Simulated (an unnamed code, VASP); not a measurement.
# Mg (hcp) in two plane-wave programs, part 2 of 2

Wanted: the spread between two codes on one cell, functional and k mesh. The cell is taken from a series of runs on this material, whose earlier steps may have relaxed, scaled, displaced or heated it; both programs get it as it stands.

VASP 6.6.1 and the unnamed code.

So far. Step 2 (VASP: single point, r2SCAN0): The run ends at a pressure of -0.27 GPa.

### Step 3. The unnamed code: single point, r2SCAN0

Level of this step: the unnamed code beside VASP: Kohn-Sham DFT, plane waves, r2SCAN0 (unnamed code).

The unnamed code runs on its PAW soft_1 files.

The same cell, functional, mesh and smearing now go to the unnamed code.

The input, input.yaml:

```yaml
crystal:
  lattice:
    - [3.1792161383, 0.0, 0.0]
    - [-1.5896080691, 2.7532819399, 0.0]
    - [0.0, 0.0, 5.1636996085]
  atoms:
    - { symbol: Mg, position: [0.3333333333, 0.6666666667, 0.25] }
    - { symbol: Mg, position: [0.6666666667, 0.3333333333, 0.75] }
basis:
  ecutwfc: 500
  xc_grid: 2
hamiltonian:
  xc: r2scan0
  pseudopotentials: { kind: paw, paw: { folder: soft_1 } }
kpoints:
  mp_grid: { grid: [8, 8, 5] }
scf:
  occupations: { method: fermi_dirac, width: 0.05 }
  max_iter: 150
output:
  forces: true
  stress: true
checkpoint:
  write: "../Mg.r2scan0.run"
  compress: false
  write_wavefunctions: false
  write_every: 100000
```

Started as:

```sh
> dft run input.yaml --threads 4 --pin off --max-ram 13189MiB --backend cpu --events-out ev --progress --plain --runs-dir out
```

Numbers of over 12 decimals in the logs are rounded to 6 here.

The log of the run:

```text
Warning: output.stress: scf.convergence.dr2_threshold = 1e-7 eV (the SCF's general default) is looser than the 2e-10 eV advised for a printed stress (1e-10 eV for each atom of the cell: 2). What an SCF threshold leaves in a stress goes as its square root, and in the free energy as the threshold itself, and one threshold admits the most on a small cell: [figures from the program's tests cut] Set scf.convergence.dr2_threshold to 2e-10 eV or tighter. The threshold is an SCF's pass mark: one that does not reach it within its budget of iterations ends unconverged, or closes short of it on a stop that the run arms, and scf.convergence.dr2_threshold's page says what that costs each kind of run
Warning: output.stress: scf.exx.energy_threshold = 1e-6 eV is looser than the 2e-8 eV advised for a stress under a hybrid functional (1e-8 eV for each atom of the cell: 2). Every SCF of the exchange loop can meet its threshold on dr2 while the loop round them stops early: no threshold on dr2 bounds what that leaves in the stress. Set scf.exx.energy_threshold to 2e-8 eV or tighter. The threshold is the loop's pass mark: a loop that does not reach it within its budget of cycles ends unconverged, and scf.exx.energy_threshold's page has the law
Engine: dft, x86_64-unknown-linux-gnu
Pseudopotentials: kind: paw
Pseudopotential: Mg, paw, valence charge 10, recommended cutoff 500 eV (meta_gga), soft_1/Mg.paw
Functional definition: r2SCAN0
  parameter a = 0.25
  parameter k0 = 0.174
  parameter k1 = 0.065
  parameter a1 = 4.9479
  exchange = (1 - a)*r2scan_x(k0 = k0, k1 = k1, a1 = a1) + a*exact_x
  correlation = r2scan_c
Crystal: 2 atoms, lattice volume = 45.199 Å³
Basis set: ecut = 500 eV, 1129 PW (Γ), exchange–correlation on 48×48×80 points (8 copies of the dense FFT grid, shifted against one another)
Bands: 14, of which v1, the nominal top of the filled ones, is band 10 counted from 1 (9 counted from 0)
Symmetry: 24 space group operations
Space group: P63/mmc (ITA 194), of the structure as read, at distance tolerance 3.6e-5 Å
k-points: 30 of 320
Non-local potential: Mg, projectors of the file, l = 0: 3, l = 1: 2, l = 2: 1
PAW form: soft (Blöchl's): semilocal exchange-correlation on the pseudo side does not see the compensation charge
PAW frozen core: Mg, regenerated for the run's functional, and the local potential with it (the file was generated under x = pbe(κ = 0.804, μ = 0.219515), c = pbe(β = 0.066725))
PAW one-centre angular grid: Mg, 302 points (default); XC on 224 Gauss nodes
Initial density: superposition of atomic densities (chi_scale 0.1, normalization cell)
Initial wavefunctions: pseudopotential atomic-orbital guess
Functional: x = r2scan, c = r2scan; τ floored in thin density (d = 2e-4 eV/Å³), warm-up for x = 0.75 r2scan + 0.25 exact, c = r2scan; τ floored in thin density (d = 2e-4 eV/Å³)
iter 1 solved again at ethr=5.44e-4 eV; its pass at ethr=1.00e-1 eV (dr2=1.09e-1 eV) is discarded
SCF iter   1: F=—  HF=-3852.732652 eV  |F-HF|=—  |Δ(HF+E_count)|=         —  Δρ=1.46e-2  dr2=1.08e-1  dr2_τ=5.90e-4  ethr=5.44e-4  ⟨swp⟩=5.2  Hψ=2675  notcnv=0
preconditioner: auto → none  [insulator: Δε(μ)=0.240 eV  Ē_g=7.561 eV  σ=0.050 eV  W_gap=0.59  n_scr=8 (ndim 8)  ℏωp=11.0 eV  f_vac=0.000  D(μ)=0.66/eV (n_scr^D=2)]
SCF iter   2: F=—  HF=-3852.829189 eV  |F-HF|=—  |Δ(HF+E_count)|=   9.65e-2  Δρ=8.08e-3  dr2=3.37e-2  dr2_τ=1.16e-4  ethr=5.40e-4  ⟨swp⟩=3.2  Hψ=1025  notcnv=0  defer=1
iter 3 solved again at ethr=9.32e-7 eV; its pass at ethr=1.69e-4 eV (dr2=1.86e-4 eV) is discarded
SCF iter   3: F=—  HF=-3852.837317 eV  |F-HF|=—  |Δ(HF+E_count)|=   8.13e-3  Δρ=6.23e-4  dr2=1.87e-4  dr2_τ=6.68e-6  ethr=9.32e-7  ⟨swp⟩=4.1  Hψ=2018  notcnv=0  defer=2
SCF iter   4: F=—  HF=-3852.837276 eV  |F-HF|=—  |Δ(HF+E_count)|=   4.11e-5  Δρ=1.42e-4  dr2=1.20e-5  dr2_τ=4.93e-7  ethr=9.32e-7  ⟨swp⟩=2.6  Hψ=761  notcnv=0
SCF iter   5: F=—  HF=-3852.837275 eV  |F-HF|=—  |Δ(HF+E_count)|=   1.21e-6  Δρ=2.19e-5  dr2=2.35e-7  dr2_τ=3.92e-9  ethr=5.98e-8  ⟨swp⟩=3.0  Hψ=980  notcnv=0
SCF iter   6: F=—  HF=-3852.837275 eV  |F-HF|=—  |Δ(HF+E_count)|=   5.57e-8  Δρ=5.40e-6  dr2=1.61e-8  dr2_τ=6.52e-11  ethr=1.18e-9  ⟨swp⟩=3.3  Hψ=809  notcnv=0
SCF iter   7: F=-3852.837275 eV  HF=-3852.837275 eV  |F-HF|=2.27e-12  |Δ(HF+E_count)|=   3.25e-9  Δρ=4.61e-7  dr2=5.23e-11  dr2_τ=1.78e-12  ethr=8.07e-11  ⟨swp⟩=3.0  Hψ=843  notcnv=0
SCF 1 converged in 7 iterations: F = -3852.837275 eV  dr2 = 5.23e-11
  greatest PAW one-centre occupation: 1.000 electrons in one spin orbital (limit 2), on the Mg atom at site 1 (counted from 0), in its partial waves of l = 0
Initial density: handed on by an earlier stage of this run
Initial wavefunctions: those handed on with the density
Functional: x = 0.75 r2scan + 0.25 exact, c = r2scan; τ floored in thin density (d = 2e-4 eV/Å³)
Frozen-core exchange: fock
iter 1 solved again at ethr=1.98e-6 eV; its pass at ethr=1.00e-1 eV (dr2=3.96e-4 eV) is discarded
[...]
preconditioner: auto → none  [metal: Δε(μ)=0.087 eV  Ē_g=8.834 eV  σ=0.050 eV  W_gap=0.40  n_scr=8 (ndim 8)  ℏωp=11.0 eV  f_vac=0.000  D(μ)=0.34/eV (n_scr^D=0)]
[...]
SCF iter   3: F=—  HF=-3852.388561 eV  |F-HF|=—  |Δ(HF+E_count)|=   2.70e-5  Δρ=4.64e-5  dr2=2.82e-7  dr2_τ=1.22e-7  ethr=1.42e-7  ⟨swp⟩=3.0  Hψ=1030  notcnv=0
SCF iter   4: F=-3852.388562 eV  HF=-3852.388562 eV  |F-HF|=7.47e-9  |Δ(HF+E_count)|=   5.95e-7  Δρ=4.19e-6  dr2=8.77e-9  dr2_τ=7.67e-10  ethr=1.41e-9  ⟨swp⟩=3.1  Hψ=933  notcnv=0
SCF 2 converged in 4 iterations: F = -3852.388562 eV  dr2 = 8.77e-9
hybrid outer 1: dexx = +1.353e-3 eV, tail = 2.02e-3 eV
Frozen-core exchange: fock
SCF iter   1: F=—  HF=-3852.390566 eV  |F-HF|=—  |Δ(HF+E_count)|=         —  Δρ=2.33e-4  dr2=3.06e-4  dr2_τ=2.70e-8  ethr=5.05e-5  ⟨swp⟩=2.0  Hψ=841  notcnv=0
preconditioner: auto → none  [insulator: Δε(μ)=0.213 eV  Ē_g=8.837 eV  σ=0.050 eV  W_gap=0.74  n_scr=8 (ndim 8)  ℏωp=11.0 eV  f_vac=0.000  D(μ)=0.17/eV (n_scr^D=0)]
SCF iter   2: F=-3852.391183 eV  HF=-3852.391196 eV  |F-HF|=1.37e-5  |Δ(HF+E_count)|=   6.30e-4  Δρ=1.75e-4  dr2=3.44e-5  dr2_τ=2.04e-8  ethr=1.46e-7  ⟨swp⟩=3.3  Hψ=884  notcnv=0
SCF 3 stopped early in 2 iterations: F = -3852.391183 eV  dr2 = 3.44e-5
hybrid outer 2: dexx = +8.471e-4 eV, tail = 3.80e-3 eV, Δε = 1.66e-1 eV (about 3.61e-2 eV left of the loop's levels)
Frozen-core exchange: fock
SCF iter   1: F=—  HF=-3852.391119 eV  |F-HF|=—  |Δ(HF+E_count)|=         —  Δρ=1.23e-4  dr2=1.47e-5  dr2_τ=1.80e-8  ethr=1.74e-6  ⟨swp⟩=3.0  Hψ=873  notcnv=0
preconditioner: auto → none  [insulator: Δε(μ)=0.386 eV  Ē_g=8.839 eV  σ=0.050 eV  W_gap=0.88  n_scr=8 (ndim 8)  ℏωp=11.0 eV  f_vac=0.000  D(μ)=0.12/eV (n_scr^D=0)]
SCF iter   2: F=—  HF=-3852.391115 eV  |F-HF|=—  |Δ(HF+E_count)|=   4.31e-6  Δρ=4.91e-5  dr2=6.44e-6  dr2_τ=1.08e-8  ethr=4.89e-8  ⟨swp⟩=2.5  Hψ=747  notcnv=0
SCF iter   3: F=—  HF=-3852.391114 eV  |F-HF|=—  |Δ(HF+E_count)|=   6.08e-7  Δρ=3.95e-6  dr2=4.91e-6  dr2_τ=1.18e-10  ethr=7.67e-9  ⟨swp⟩=3.0  Hψ=778  notcnv=0
SCF iter   4: F=—  HF=-3852.391272 eV  |F-HF|=—  |Δ(HF+E_count)|=   1.58e-4  Δρ=7.41e-6  dr2=1.27e-7  dr2_τ=1.37e-10  ethr=1.47e-11  ⟨swp⟩=5.0  Hψ=1633  notcnv=0  defer=1
SCF iter   5: F=—  HF=-3852.391272 eV  |F-HF|=—  |Δ(HF+E_count)|=   1.15e-8  Δρ=2.31e-6  dr2=1.03e-7  dr2_τ=2.92e-11  ethr=1.47e-11  ⟨swp⟩=3.1  Hψ=794  notcnv=0
SCF iter   6: F=-3852.391272 eV  HF=-3852.391272 eV  |F-HF|=5.52e-10  |Δ(HF+E_count)|=   5.21e-7  Δρ=1.03e-6  dr2=3.09e-9  dr2_τ=4.93e-12  ethr=4.41e-12  ⟨swp⟩=4.2  Hψ=1390  notcnv=0
SCF 4 converged in 6 iterations: F = -3852.391272 eV  dr2 = 3.09e-9
  Residual-converged pass: ⟨swp⟩=1.7  Hψ=449  notcnv=0  max |occ|·‖R‖ = 2.4e-6 eV (tolerance 2.4e-6 eV)  dr2=3.09e-9  dr2_τ=4.94e-12  dr2_onsite=2.02e-10  max |Δocc| = 3.9e-14
hybrid outer 3: dexx = +7.261e-6 eV, tail = 1.70e-8 eV, Δε = 3.31e-2 eV (about 1.05e-3 eV left of the loop's levels)
hybrid SCF converged: 3 outer / 12 inner (+7 warm-up), last move |dexx| = 7.26e-6 eV, tail = 1.70e-8 eV
Stability not checked: this state was not tested for a lower state beside it, because the functional holds exact exchange (a hybrid, or Hartree-Fock), whose exchange loop this test does not read (fock_operator; see scf.lower_state_search)
Free energy (F): -3852.391273 eV
Frozen-core exchange: fock
Harris-Foulkes:  -3852.391273 eV  (|F-HF|=5.52e-10)
Internal energy: -3852.390033 eV  (E = F + TS)
E sigma→0 (E₀):  -3852.390653 eV
Entropy (-TS):   -0.001240 eV (-0.620 meV/atom)
Fermi energy:    5.721321 eV
--- Per-component energies (eV) ---
  E_band       = -808.397236
  E_kinetic    = 137.508543
  E_local      = -3418.384244  (includes V_loc(G=0)·N_el)
  E_nonlocal   = 389.702747
  E_hartree    = 1166.967750
  E_xc         = -37.816054
  E_vxc        = -53.369220  (∫ρ·V_xc dr)
  E_exx        = -110.332269  (= α·E_x^exact, valence–valence)
  E_paw        = -508.958353  (= ΣΔE_a)
  E_vpaw       = 20.075138  (= ΣTr[D̂ρ^β])
  E_aug_tail   = -0.000045  (compensation charges beyond the density's cutoff)
  E_vtau       = 2.799523  (kinetic-family band-sum trace: ∫τ·v_τ [+ j·A + Jᵃ·Aᵃ] dr)
  E_ewald      = -1470.971085
  E_core_change = -0.107023  (= ΣΔE_core)
  E_smearing   = -0.001240  (= −TS)
  E_closure    = -0.000000  (closes the sum)
  Σ components = -3852.391273   (vs F -3852.391273, Δ=4.55e-13)
--- Forces (eV/Å), atoms counted from 1 ---
  atom   1  Mg    -0.00000000     0.00000000     0.00000000
  atom   2  Mg     0.00000000    -0.00000000     0.00000000
  max |Σ_I F_I| component: 9.25e-18 eV/Å
--- Stress (GPa, compression-positive) ---
       -0.240655      -0.000000       0.000000
        0.000000      -0.240655       0.000000
        0.000000       0.000000       0.792948
  P = ⅓ Tr σ = 0.1039 GPa (1.039 kbar)
--- Band table (eV; the first three rows and the last of 30) ---
  k-point 0: bands = [... 6 lower, -41.9701, -41.9701, -3.0485, 3.3001, 4.1453, 18.3404, 18.3404]
  k-point 1: bands = [... 6 lower, -41.9706, -41.9706, -2.7789, 1.2072, 7.0583, 17.1301, 18.5193]
  k-point 2: bands = [... 6 lower, -41.9718, -41.9718, -1.9786, -0.6422, 10.2680, 13.6352, 18.9587]
  k-point 29: bands = [... 6 lower, -41.9814, -41.9804, 4.8173, 4.9298, 6.7388, 6.8679, 8.7806]
  guard bands above this table: 1 of the run's 14 bands, where the rule asks 2: the bands that hold charge and the lowest empty level above them stay in the table. The solve was not asked for them (output.publish_guard_bands: true or output.eigenvalues: true publishes all)
```

The job ended after 16 s (4 threads of Intel Xeon Platinum 8259CL at 2.50GHz (Skylake/Cascade Lake), shared host; peak memory 1.4 GiB).

The run ends at a pressure of 0.10 GPa.

### Step 4. Side by side

Known differences besides the potentials themselves: exact exchange at q = 0 is treated differently, which shows on coarse meshes; VASP keeps PBE cores, the unnamed code makes them for the functional; the data sets hold 20 valence electrons in the unnamed code (on its PAW soft_1 files) and 4 in VASP; the cutoff is 500 eV in the unnamed code and 400 eV in VASP; VASP takes a coarser grid for exact exchange (PRECFOCK = Fast). Total energies have different zeros and are not compared.

Compared:

```
      quantity  unnamed  VASP  difference
pressure (GPa)    0.10  -0.27       +0.37
```

### Step 5. What came out

* difference in pressure (single point, r2SCAN0): 0.37 GPa

The difference in pressure is 0.37 GPa (single point, r2SCAN0), within the 1 GPa picked in this series as the mark of a large difference. The data sets hold unlike numbers of valence electrons (20 in the unnamed code and 4 in VASP), so part of the differences may come from the potentials. How closely two codes agree says nothing of how well the functional describes the real material.

[Lines on the potential files, build, host, timing and source positions are cut from VASP's logs without a mark.]

[Logs are printed without paths, hosts, clocks, repeated set-up lines and the standing remarks that a program may print on its own settings, such as how far it seeks lower states.]

[Hosts, paths, dates, database ids (printed as entryN), source tags and the programs' standing remarks are cut or masked in the printed files.]

[VASP runs that did not converge can be left out without a line of their own.]
